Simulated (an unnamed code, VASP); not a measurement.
# Ba31H64 (V_Ba hop (4.2 A)): VASP beside the unnamed code, part 2 of 2

Wanted: the spread between two codes on one cell, functional and k mesh. The unnamed-code run is a path of several images between two structures; VASP solves one of them, and the two are compared there.

VASP 6.6.1 and the unnamed code.

So far: Starting point; the unnamed code: path of images, PBEsol.

### 3. VASP: single point, PBEsol, pair 1

Level of this step: PBEsol; plane waves and PAW (Ba_sv, H) (VASP).

The same cell, functional and mesh now go to VASP, with its own data sets.

Lines of VASP's logs that name or quote its potential files are left out.

File INCAR:

```
SYSTEM = Ba31H64
PREC = Accurate
ENCUT = 400
EDIFF = 1E-06
NELM = 120
ISMEAR = 0
SIGMA = 0.01
LREAL = Auto
ALGO = Normal
GGA = PS
NELECT = 376
NBANDS = 256
LORBIT = 11
LWAVE = .FALSE.
LCHARG = .FALSE.
ISIF = 2
ISYM = 0
LASPH = .TRUE.
GGA_COMPAT = .FALSE.
EFERMI = MIDGAP
NCORE = 2
```

File POSCAR:

```
Ba31H64
1.0
   13.2856898179      0.0000000000      0.0000000000
    6.6428449089      8.2246954163      0.0000000000
    0.0000000000      0.0000000000     15.4160743103
Ba H
31 64
Direct
    0.0711418490      0.6248811342      0.2015230945
    0.3175654563      0.1242166364      0.1939337434
    0.1823451170      0.8710441709      0.3070410732
    0.4281792196      0.3797882890      0.3072060308
[... 2 atom lines left out ...]
    0.1788528521      0.3745382466      0.4450145907
    0.4352233156      0.8729889238      0.4452274205
    0.0796022183      0.6248551150      0.6845730494
    0.3150538604      0.1280158044      0.6958063242
    0.1833707996      0.8756678072      0.8067385866
    0.4339307696      0.3746192222      0.8068196708
[... 5 atom lines left out ...]
    0.6811841461      0.8770546063      0.3049751127
[... 3 atom lines left out ...]
    0.6831374213      0.3768149266      0.4448821316
    0.9277789426      0.8758439839      0.4452848282
    0.5494081611      0.6250321428      0.6904508752
    0.8183695599      0.1217347208      0.6953758645
    0.6813537321      0.8713916610      0.8027086372
[... 1 atom line left out ...]
    0.5560486628      0.1435433095      0.5576559134
[... 4 atom lines left out ...]
    0.4553004133      0.6252437008      0.3363362096
[... 2 atom lines left out ...]
    0.1737576636      0.6259481646      0.3680581636
    0.4469920697      0.1276334195      0.4052837885
[... 2 atom lines left out ...]
    0.2450800113      0.8753595891      0.4591982925
    0.4945524460      0.3758145249      0.4594451776
[... 2 atom lines left out ...]
    0.2395206494      0.3671971845      0.2851500915
[... 2 atom lines left out ...]
    0.2648933544      0.6251949452      0.2110984246
[... 1 atom line left out ...]
    0.4489884865      0.6250582836      0.8539629308
    0.0438064952      0.3807455281      0.6576782646
    0.2926928506      0.9007649068      0.6708196128
[... 2 atom lines left out ...]
    0.0192836586      0.8984652472      0.5946956933
    0.2927070842      0.3511011477      0.5947020503
[... 2 atom lines left out ...]
    0.0022483498      0.6248408895      0.5320958394
    0.2605061796      0.1207366291      0.5357317845
    0.2380185642      0.3805345781      0.7868283946
[... 2 atom lines left out ...]
    0.2715297317      0.6250039351      0.7199819991
    0.7017056969      0.1223132224      0.3387599135
[... 4 atom lines left out ...]
    0.9494625269      0.1232200037      0.4050313247
[... 2 atom lines left out ...]
    0.7285800148      0.8816004281      0.4653673728
[... 3 atom lines left out ...]
    0.7410064914      0.3719374208      0.2851234310
[... 1 atom line left out ...]
    0.5094064011      0.1279845571      0.2135659140
[... 1 atom line left out ...]
    0.7035053790      0.1202555171      0.8489266292
[... 1 atom line left out ...]
    0.5689279566      0.3488593625      0.6706963648
    0.7996124513      0.8688419009      0.6576331818
[... 2 atom lines left out ...]
    0.5389786040      0.8949995869      0.5979482075
    0.8093782412      0.3541139036      0.5970001710
[... 2 atom lines left out ...]
    0.5948103145      0.6248335944      0.5330433569
    0.7560505279      0.1291612572      0.5358236367
    0.7324275473      0.3818693387      0.7862294743
[... 1 atom line left out ...]
    0.5104329695      0.1263413351      0.7174253171
    0.7462566305      0.6248846601      0.7146135766
```

File KPOINTS:

```
Points of the shifted mesh
1
Reciprocal
 0.2500000000  0.2500000000  0.2500000000 1
```

The projector-augmented-wave data sets are Ba_sv and H (PBE family, release 64).

Launch:

```console
$ mpirun -np 8 vasp_std
```

Numbers of over 12 decimals in the logs are rounded to 6 here.

What it wrote:

```text
[banner, memory and clock lines left out]
running    8 mpi-ranks, on    1 nodes
[...]
|                                                                             |
|               ----> ADVICE to this user running VASP <----                  |
|                                                                             |
|     You enforced a specific xc type in the INCAR file but a different       |
|     [... a line on the potential file left out ...]
|     I HOPE YOU KNOW WHAT YOU ARE DOING!                                     |
|                                                                             |

 LDA part: xc-table for (Slater+PW92), standard interpolation
 POSCAR, INCAR and KPOINTS ok, starting setup
[...]
entering main loop
       N       E                     dE             d eps       ncg     rms          rms(c)
DAV:   1     0.233048551182E+04    0.23305E+04   -0.13672E+05   512   0.103E+03
DAV:   2    -0.122637234985E+03   -0.24531E+04   -0.23611E+04   688   0.235E+02
DAV:   3    -0.330677906871E+03   -0.20804E+03   -0.20691E+03   624   0.730E+01
DAV:   4    -0.341355715479E+03   -0.10678E+02   -0.10664E+02   792   0.132E+01
DAV:   5    -0.341648614941E+03   -0.29290E+00   -0.29284E+00   672   0.263E+00BRMIX: very serious problems
 the old and the new charge density differ
 old charge density:   374.00000 new  376.00000
    0.308E+01
DAV:   6    -0.323572653568E+03    0.18076E+02   -0.21764E+01   576   0.546E+00    0.169E+01
DAV:   7    -0.319522912431E+03    0.40497E+01   -0.23678E+01   608   0.551E+00    0.375E+00
DAV:   8    -0.319650388257E+03   -0.12748E+00   -0.22286E+00   600   0.186E+00    0.996E-01
DAV:   9    -0.319668508985E+03   -0.18121E-01   -0.24230E-01   672   0.569E-01    0.463E-01
[...]
DAV:  15    -0.319680364108E+03   -0.33982E-05   -0.16379E-05   560   0.544E-03    0.310E-03
DAV:  16    -0.319680365559E+03   -0.14507E-05   -0.24162E-06   504   0.258E-03    0.177E-03
DAV:  17    -0.319680366098E+03   -0.53918E-06   -0.44624E-07   384   0.965E-04
   1 F= -.31968037E+03 E0= -.31968037E+03  d E =0.000000E+00
```

Hardware: 8 MPI ranks of Intel Xeon Platinum 8488C (Sapphire Rapids), shared host.

OUTCAR, selected parts (step 3):

```text
  FREE ENERGIE OF THE ION-ELECTRON SYSTEM (eV)
  ---------------------------------------------------
  free  energy   TOTEN  =      -319.6803660980 eV

  energy  without entropy=     -319.6803660980  energy(sigma->0) =     -319.68036610
```

The run ends at a pressure of 1.00 GPa, with forces up to 0.041 eV/Å.

### 4. Differences

Known differences besides the potentials themselves: fixed occupations in the unnamed code, narrow Gaussian smearing in VASP; the cutoff is 420 eV in the unnamed code and 400 eV in VASP (PREC = Accurate, projectors in real space); the unnamed code makes its cores anew for this functional, VASP keeps those of its PBE data sets. Total energies have different zeros and are not compared.

The largest component of a force difference here is 33 meV/Å. The cell carries a charge of -2 e against a uniform background, so its pressure also hangs on how the neutralising background is counted, and in a defect's cell a gap may be the spacing between its levels.

### 5. The unnamed code: path of images, PBEsol

With cell and atoms fixed, the geometry can't cause a difference; cores, projectors, grids and the points listed under the comparison can.

The unnamed-code run is a path of several images between two structures; VASP solves one of them, and the two are compared there.

This is the run of step 2 again, met here at its other cell.

### 6. VASP: single point, PBEsol, pair 2

The same cell, functional and mesh now go to VASP, with its own data sets.

INCAR is that of step 3.

File POSCAR:

```
Ba31H64
1.0
   13.2856898179      0.0000000000      0.0000000000
    6.6428449089      8.2246954163      0.0000000000
    0.0000000000      0.0000000000     15.4160743103
Ba H
31 64
Direct
    0.0666083703      0.6293667714      0.2022658906
    0.3164363990      0.1237966816      0.1940029569
    0.1798467221      0.8726847180      0.3051424056
    0.4240210013      0.3835068462      0.3015085362
[... 2 atom lines left out ...]
    0.1744562850      0.3771096488      0.4433685815
    0.4272440330      0.8693000334      0.4476205071
    0.0847441212      0.6207382452      0.6859075007
    0.3188689612      0.1242140831      0.6934614990
    0.1887718583      0.8695337198      0.8021911903
    0.4379657292      0.3693913083      0.8125070461
[... 5 atom lines left out ...]
    0.6765172362      0.8835172164      0.3106484118
[... 3 atom lines left out ...]
    0.6840605929      0.3790281393      0.4389389843
    0.9259267524      0.8826982195      0.4470461715
    0.5529022170      0.6203982934      0.6911646108
    0.8200786931      0.1192205851      0.6976242968
    0.6846709777      0.8690822746      0.8041427247
[... 1 atom line left out ...]
    0.5371814051      0.1854198755      0.5575876080
[... 4 atom lines left out ...]
    0.4518818466      0.6281668486      0.3293708825
[... 2 atom lines left out ...]
    0.1715772734      0.6264456906      0.3669501642
    0.4405984544      0.1422254492      0.4058023381
[... 2 atom lines left out ...]
    0.2323058477      0.8805487174      0.4583925750
    0.4939468408      0.3874661417      0.4480367609
[... 2 atom lines left out ...]
    0.2333609792      0.3695346570      0.2836262924
[... 2 atom lines left out ...]
    0.2592796605      0.6295760193      0.2082830515
[... 1 atom line left out ...]
    0.4515864993      0.6216504978      0.8541683658
    0.0467959557      0.3797018421      0.6577078442
    0.2920117301      0.9035571074      0.6675510764
[... 2 atom lines left out ...]
    0.0194848263      0.9006106154      0.5964438037
    0.2831348702      0.3575439395      0.5917623265
[... 2 atom lines left out ...]
    0.0034086378      0.6289172715      0.5331156840
    0.2569675502      0.1232304601      0.5346680896
    0.2437513565      0.3735428298      0.7871629804
[... 2 atom lines left out ...]
    0.2878055902      0.6088646140      0.7133497010
    0.6996459623      0.1298897948      0.3365845218
[... 4 atom lines left out ...]
    0.9497931655      0.1253382585      0.4027173764
[... 2 atom lines left out ...]
    0.7227229440      0.8990968815      0.4715311988
[... 3 atom lines left out ...]
    0.7425063777      0.3785436229      0.2799448104
[... 1 atom line left out ...]
    0.5089130078      0.1249994009      0.2136612690
[... 1 atom line left out ...]
    0.7065920961      0.1168735073      0.8511024101
[... 1 atom line left out ...]
    0.5722305509      0.3469946126      0.6830332280
    0.8164491900      0.8517819379      0.6664740837
[... 2 atom lines left out ...]
    0.5416525166      0.8695754235      0.5975983778
    0.8010827560      0.3700065286      0.5951230395
[... 2 atom lines left out ...]
    0.5348129146      0.6138434002      0.5323545304
    0.7499975966      0.1411217001      0.5378113022
    0.7397837374      0.3763808680      0.7873099050
[... 1 atom line left out ...]
    0.5144211363      0.1263897260      0.7155142599
    0.7510558768      0.6231046550      0.7156045552
```

KPOINTS is that of step 3.

Launch:

```console
$ mpirun -np 8 vasp_std
```

What it wrote:

```text
[banner, memory and clock lines left out]
running    8 mpi-ranks, on    1 nodes
[...]
[... a notice as in an earlier step ...]

 LDA part: xc-table for (Slater+PW92), standard interpolation
 POSCAR, INCAR and KPOINTS ok, starting setup
[...]
entering main loop
       N       E                     dE             d eps       ncg     rms          rms(c)
DAV:   1     0.233116431659E+04    0.23312E+04   -0.13672E+05   512   0.103E+03
DAV:   2    -0.120072899693E+03   -0.24512E+04   -0.23515E+04   672   0.235E+02
DAV:   3    -0.330232176620E+03   -0.21016E+03   -0.20897E+03   624   0.733E+01
DAV:   4    -0.340976414489E+03   -0.10744E+02   -0.10731E+02   792   0.133E+01
DAV:   5    -0.341263799164E+03   -0.28738E+00   -0.28733E+00   656   0.260E+00BRMIX: very serious problems
 the old and the new charge density differ
 old charge density:   374.00000 new  376.00000
    0.309E+01
DAV:   6    -0.323217135453E+03    0.18047E+02   -0.21717E+01   592   0.546E+00    0.170E+01
DAV:   7    -0.319204542448E+03    0.40126E+01   -0.23658E+01   616   0.553E+00    0.376E+00
DAV:   8    -0.319333141652E+03   -0.12860E+00   -0.22262E+00   600   0.187E+00    0.100E+00
DAV:   9    -0.319353033406E+03   -0.19892E-01   -0.23870E-01   688   0.567E-01    0.465E-01
[...]
DAV:  15    -0.319364448737E+03   -0.36033E-05   -0.15128E-05   520   0.513E-03    0.328E-03
DAV:  16    -0.319364449791E+03   -0.10534E-05   -0.26671E-06   512   0.260E-03    0.213E-03
DAV:  17    -0.319364450452E+03   -0.66155E-06   -0.44873E-07   360   0.103E-03
   1 F= -.31936445E+03 E0= -.31936445E+03  d E =0.000000E+00
```

Hardware: 8 MPI ranks of Intel Xeon Platinum 8488C (Sapphire Rapids), shared host.

Parts of OUTCAR (step 6):

```text
  FREE ENERGIE OF THE ION-ELECTRON SYSTEM (eV)
  ---------------------------------------------------
  free  energy   TOTEN  =      -319.3644504523 eV

  energy  without entropy=     -319.3644504523  energy(sigma->0) =     -319.36445045
```

The run ends at a pressure of 1.07 GPa, with forces up to 0.49 eV/Å.

### 7. Side by side

Forces on 8 of the 95 atoms, those with the largest forces and the largest differences (eV/Å; atoms numbered as in POSCAR):

| atom | unnamed code x, y, z | VASP x, y, z |
| --- | --- | --- |
| Ba1 | 0.000, -0.002, -0.005 | -0.033, -0.003, -0.028 |
| Ba28 | -0.051, -0.444, -0.099 | -0.076, -0.478, -0.099 |
| H41 | -0.053, -0.016, 0.097 | -0.061, 0.016, 0.115 |
| H63 | -0.031, 0.086, 0.088 | -0.026, 0.089, 0.059 |
| H82 | -0.041, -0.030, -0.098 | -0.047, -0.017, -0.108 |
| H83 | -0.023, 0.045, -0.039 | -0.026, 0.052, -0.045 |
| H86 | 0.060, 0.086, -0.011 | 0.065, 0.093, -0.013 |
| H90 | 0.159, 0.081, -0.028 | 0.134, 0.082, -0.025 |

The forces differ by 9.1 meV/Å r.m.s., which is 24.8 % of the r.m.s. force of 0.037 eV/Å (both taken over all components). The cell carries a charge of -2 e against a uniform background, so its pressure also hangs on how the neutralising background is counted, and in a defect's cell a gap may be the spacing between its levels.

### 8. The unnamed code: path of images, PBEsol

A single point takes one fixed geometry, so differences don't come from the geometry; what else differs is listed under the comparison.

The unnamed-code run is a path of several images between two structures; VASP solves one of them, and the two are compared there.

This is the run of step 2 again, met here at its other cell.

### 9. VASP: single point, PBEsol, pair 3

The same cell, functional and mesh now go to VASP, with its own data sets.

INCAR is that of step 6.

File POSCAR:

```
Ba31H64
1.0
   13.2856898179      0.0000000000      0.0000000000
    6.6428449089      8.2246954163      0.0000000000
    0.0000000000      0.0000000000     15.4160743103
Ba H
31 64
Direct
    0.0651340207      0.6309795971      0.2021678760
    0.3163690578      0.1232525885      0.1948516165
    0.1795256487      0.8727494012      0.3058864342
    0.4239161278      0.3821645472      0.2974663917
[... 2 atom lines left out ...]
    0.1718577609      0.3762851806      0.4418381660
    0.4279753809      0.8628256295      0.4502319372
    0.0820193833      0.6195307841      0.6871406940
    0.3228624678      0.1213563481      0.6906009783
    0.1910077566      0.8660203983      0.7998523977
    0.4395701832      0.3666383796      0.8182232225
[... 5 atom lines left out ...]
    0.6743148362      0.8866462077      0.3126713652
[... 3 atom lines left out ...]
    0.6895451947      0.3768008228      0.4351257567
    0.9207063815      0.8865947772      0.4481659118
    0.5566860338      0.6199700709      0.6938259238
    0.8193545118      0.1171829413      0.6982708297
    0.6854232097      0.8699299655      0.8034991756
[... 1 atom line left out ...]
    0.4865124240      0.3028605771      0.5711269174
[... 4 atom lines left out ...]
    0.4518527259      0.6296518883      0.3283878177
[... 2 atom lines left out ...]
    0.1738692311      0.6243369195      0.3691064849
    0.4348775510      0.1508917883      0.4037784117
[... 2 atom lines left out ...]
    0.2311667587      0.8794325667      0.4596006647
    0.5003294164      0.3921940980      0.4345423397
[... 2 atom lines left out ...]
    0.2305184108      0.3711463885      0.2826453034
[... 2 atom lines left out ...]
    0.2573055078      0.6318423646      0.2076923694
[... 1 atom line left out ...]
    0.4510097904      0.6217864299      0.8540860491
    0.0483937494      0.3778918054      0.6582802337
    0.2923145246      0.9037087240      0.6670375864
    0.2069053335      0.6193025689      0.9071785539
[... 1 atom line left out ...]
    0.0196723908      0.8999619591      0.5973206807
    0.2703188819      0.3660882072      0.5910179736
[... 2 atom lines left out ...]
    0.0044030455      0.6291710195      0.5334440425
    0.2560919510      0.1216285770      0.5338060024
    0.2466398613      0.3710070520      0.7867547052
[... 2 atom lines left out ...]
    0.3033485303      0.5874489881      0.7012127590
    0.7013082782      0.1319057965      0.3331658824
[... 7 atom lines left out ...]
    0.7294677860      0.8893537851      0.4687982722
[... 3 atom lines left out ...]
    0.7442327643      0.3794401910      0.2771698497
[... 1 atom line left out ...]
    0.5087802453      0.1235195893      0.2126711337
[... 1 atom line left out ...]
    0.7057898981      0.1173926755      0.8522046363
[... 1 atom line left out ...]
    0.5742313637      0.3561852265      0.6967559823
    0.8255976589      0.8411505411      0.6718371871
[... 2 atom lines left out ...]
    0.5425539621      0.8478896357      0.5987999807
    0.7991612893      0.3725364703      0.5950114027
[... 2 atom lines left out ...]
    0.5188068287      0.5933086580      0.5362263981
    0.7393158935      0.1513358170      0.5396855148
    0.7429364855      0.3738505616      0.7880580202
[... 1 atom line left out ...]
    0.5177369178      0.1308240543      0.7112345062
    0.7528775993      0.6230691522      0.7165960528
```

KPOINTS is that of step 6.

Launch:

```console
$ mpirun -np 8 vasp_std
```

What it wrote:

```text
[... set-up lines as in an earlier step ...]
 entering main loop
       N       E                     dE             d eps       ncg     rms          rms(c)
DAV:   1     0.233159162906E+04    0.23316E+04   -0.13673E+05   512   0.103E+03
DAV:   2    -0.122578088317E+03   -0.24542E+04   -0.23638E+04   688   0.235E+02
DAV:   3    -0.330292490106E+03   -0.20771E+03   -0.20660E+03   624   0.730E+01
DAV:   4    -0.340739542114E+03   -0.10447E+02   -0.10435E+02   800   0.131E+01
DAV:   5    -0.340974345023E+03   -0.23480E+00   -0.23477E+00   640   0.244E+00BRMIX: very serious problems
 the old and the new charge density differ
 old charge density:   374.00000 new  376.00000
    0.310E+01
DAV:   6    -0.322703365753E+03    0.18271E+02   -0.21822E+01   592   0.550E+00    0.171E+01
DAV:   7    -0.318587783550E+03    0.41156E+01   -0.23965E+01   624   0.561E+00    0.377E+00
DAV:   8    -0.318719838551E+03   -0.13206E+00   -0.22986E+00   600   0.191E+00    0.102E+00
DAV:   9    -0.318737910699E+03   -0.18072E-01   -0.24227E-01   672   0.579E-01    0.473E-01
[...]
DAV:  15    -0.318749177332E+03   -0.15947E-05   -0.12544E-05   528   0.503E-03    0.314E-03
DAV:  16    -0.318749178558E+03   -0.12254E-05   -0.20968E-06   496   0.254E-03    0.197E-03
DAV:  17    -0.318749178937E+03   -0.37983E-06   -0.44950E-07   376   0.101E-03
   1 F= -.31874918E+03 E0= -.31874918E+03  d E =0.000000E+00
```

Parts of OUTCAR (step 9):

```text
  FREE ENERGIE OF THE ION-ELECTRON SYSTEM (eV)
  ---------------------------------------------------
  free  energy   TOTEN  =      -318.7491789375 eV

  energy  without entropy=     -318.7491789375  energy(sigma->0) =     -318.74917894
```

The run ends at a pressure of 1.15 GPa, with forces up to 0.044 eV/Å.

### 10. Comparison

The largest component of a force difference here is 36 meV/Å. The cell carries a charge of -2 e against a uniform background, so its pressure also hangs on how the neutralising background is counted, and in a defect's cell a gap may be the spacing between its levels.

### 11. Outcome

* r.m.s. force difference (single point, PBEsol, pair 1): 8.6 meV/Å
* r.m.s. force difference (single point, PBEsol, pair 2): 9.1 meV/Å
* r.m.s. force difference (single point, PBEsol, pair 3): 9.2 meV/Å

In words: The r.m.s. force difference is 9.2 meV/Å (single point, PBEsol, pair 3), within the 12 meV/Å picked in this series as the mark of a large difference. 3 further pairs of this series are not shown here. How closely two codes agree says nothing of how well the functional describes the real material.

[Lines on the potential files, build, host, timing and source positions are cut from VASP's logs without a mark.]

[Logs are printed without paths, hosts, clocks, repeated set-up lines and the standing remarks that a program may print on its own settings, such as how far it seeks lower states.]

[Hosts, paths, dates, database ids (printed as entryN), source tags and the programs' standing remarks are cut or masked in the printed files.]

[VASP runs that did not converge can be left out without a line of their own.]
